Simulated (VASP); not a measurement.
# MgO (Periclase): direct quasiparticle gap against share of exact exchange, fitted and tested on a withheld row

The database entry behind the starting cell differs from later determinations by our own check (about 0.1 % long), so it need not match the best structure at ambient conditions.

System: MgO (Periclase), 1 Mg and 1 O in the cell, space group Fm-3m. Cell as run: a = 2.982, b = 2.982, c = 2.982 Å, angles 60.0, 60.0, 60.0°, 2 atoms. From the study “Quasiparticle energies of MgO (Periclase) in VASP”.

Method: GW series: G0W0 on PBE, G0W0 on HSE with 0.08 exact exchange, G0W0 on HSE with 0.16 exact exchange, G0W0 on HSE with 0.25 exact exchange, G0W0 on HSE with 0.33 exact exchange, G0W0 on HSE with 0.42 exact exchange, G0W0 on HSE with 0.50 exact exchange; plane waves and PAW (VASP 6.6.1).

G0W0 on a 6x6x6 mesh.

The table, with one value held back:

```csv
share of exact exchange,direct quasiparticle gap (eV)
0,7.112
0.08,7.389
0.16,7.656
0.25,7.946
0.33,8.191
0.42,?
0.5,8.678
```

Q: What direct quasiparticle gap should the row at share of exact exchange = 0.42 hold? Fit a suitable law to the other rows.

**Law.** To first order the levels move in proportion to the share of exact exchange, so the gap is fitted as a straight line in it. In symbols, E_g = c0 + c1 a, with direct quasiparticle gap in eV.

**Fit.** Least squares on 6 rows: the means are 0.22 for a and 7.82867 for the value; the sums about the means are Sxx = 0.163 and Sxy = 0.51077. So c1 = Sxy/Sxx = 3.13356 and c0 = 7.82867 − c1 × 0.22 = 7.13928.

```csv
share of exact exchange,a,computed,fit,computed − fit
0,0,7.112,7.1393,-0.0273
0.08,0.08,7.389,7.3900,-0.0010
0.16,0.16,7.656,7.6406,0.0154
0.25,0.25,7.946,7.9227,0.0233
0.33,0.33,8.191,8.1734,0.0176
0.5,0.5,8.678,8.7061,-0.0281
```

The slope is 0.313 eV for each 0.1 of exact exchange.

**Prediction.** At share of exact exchange = 0.42, a = 0.42, so the law predicts 8.4554 eV. The computed value is 8.452 eV, 0.0034 below the prediction (under 0.1 % of it). The row lies between fitted rows, so this is an interpolation. The miss is smaller than the rms residual of the fit, 0.0209.

Wall times in the study that this comes from, which may hold more runs than are used here (VASP, PBE, MgO, 2 atoms, k-mesh 6×6×6, cutoff 440 eV), all on 8 MPI ranks of Intel Xeon 6975P-C (Granite Rapids), shared host:

| run | bands | screening cutoff | wall time |
| --- | --- | --- | --- |
| SCF and bands | – | – | 2 s |
| empty bands | – | – | 1.6 s |
| G0W0 | 56 | 120 eV | 11 s |
| SCF | – | – | 1.2 s |

Each time is that of one step. Some steps read the files of earlier runs, which need not all be listed here.

[Lines on the potential files, build, host, timing and source positions are cut from VASP's logs without a mark.]

[Logs are printed without paths, hosts, clocks, repeated set-up lines and the standing remarks that a program may print on its own settings, such as how far it seeks lower states.]

[Hosts, paths, dates, database ids (printed as entryN), source tags and the programs' standing remarks are cut or masked in the printed files.]

[Pressures printed for these runs are not shown converged in the cutoff: they can be off by several GPa and have the wrong sign.]

[In band tables of VASP the shares of atoms and orbitals are scaled to a sum of 1 inside the atoms' spheres.]
